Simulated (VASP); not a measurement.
Runs of VASP 6.6.1 on TeAs. The structure is that of space group Fm-3m (No. 225), or close to it. The cells are those of the table. 

```csv
cell,gap on the mesh (eV),pressure (GPa)
"a = 4.145, b = 4.145, c = 4.197 Å, angles 59.6, 59.6, 60.8°, 2 atoms",none,(a)
"a = 4.302 Å, angles 60.0°, 2 atoms",none,-8.6
"a = 3.987 Å, angles 60.0°, 2 atoms",none,6.6
"a = 4.092 Å, angles 60.0°, 2 atoms",none,-0.5
```

Alike in all rows: task single point; level PBEsol+D3(BJ); potentials or basis VASP PAW PBE potentials, release 64 (Te, As); no spin polarisation; k mesh 14 × 14 × 14; cutoff (eV) 500; smearing gaussian 0.15 eV.

Question: Fill in the values left out.

Answer: (a) -3.9.

Caveats: the PAW data sets were made with another functional, which shifts forces and pressure a little; spin-orbit coupling is left out, which moves the levels of the heavy elements; an odd number of electrons without spin polarisation forces a metal; a magnetic or distorted state may lie lower; the cell stands under tension (at least some runs); the cell stands under pressure (at least some runs).

A k mesh can miss the band edges, and the runs leave out spin-orbit coupling on As, Te.

A gap of «none» marks levels without a gap at the run's occupations.

Run times: 4 timed runs behind this (PBEsol+D3(BJ) single point; inputs of 2 atoms) needed 38 to 65 s of wall time each, on one MPI rank of Intel Xeon (Emerald Rapids) or Intel Xeon 8481C. Launch command: `mpirun -np 1 vasp_std > vasp.out`. The hosts were shared with other jobs, which can slow a run.
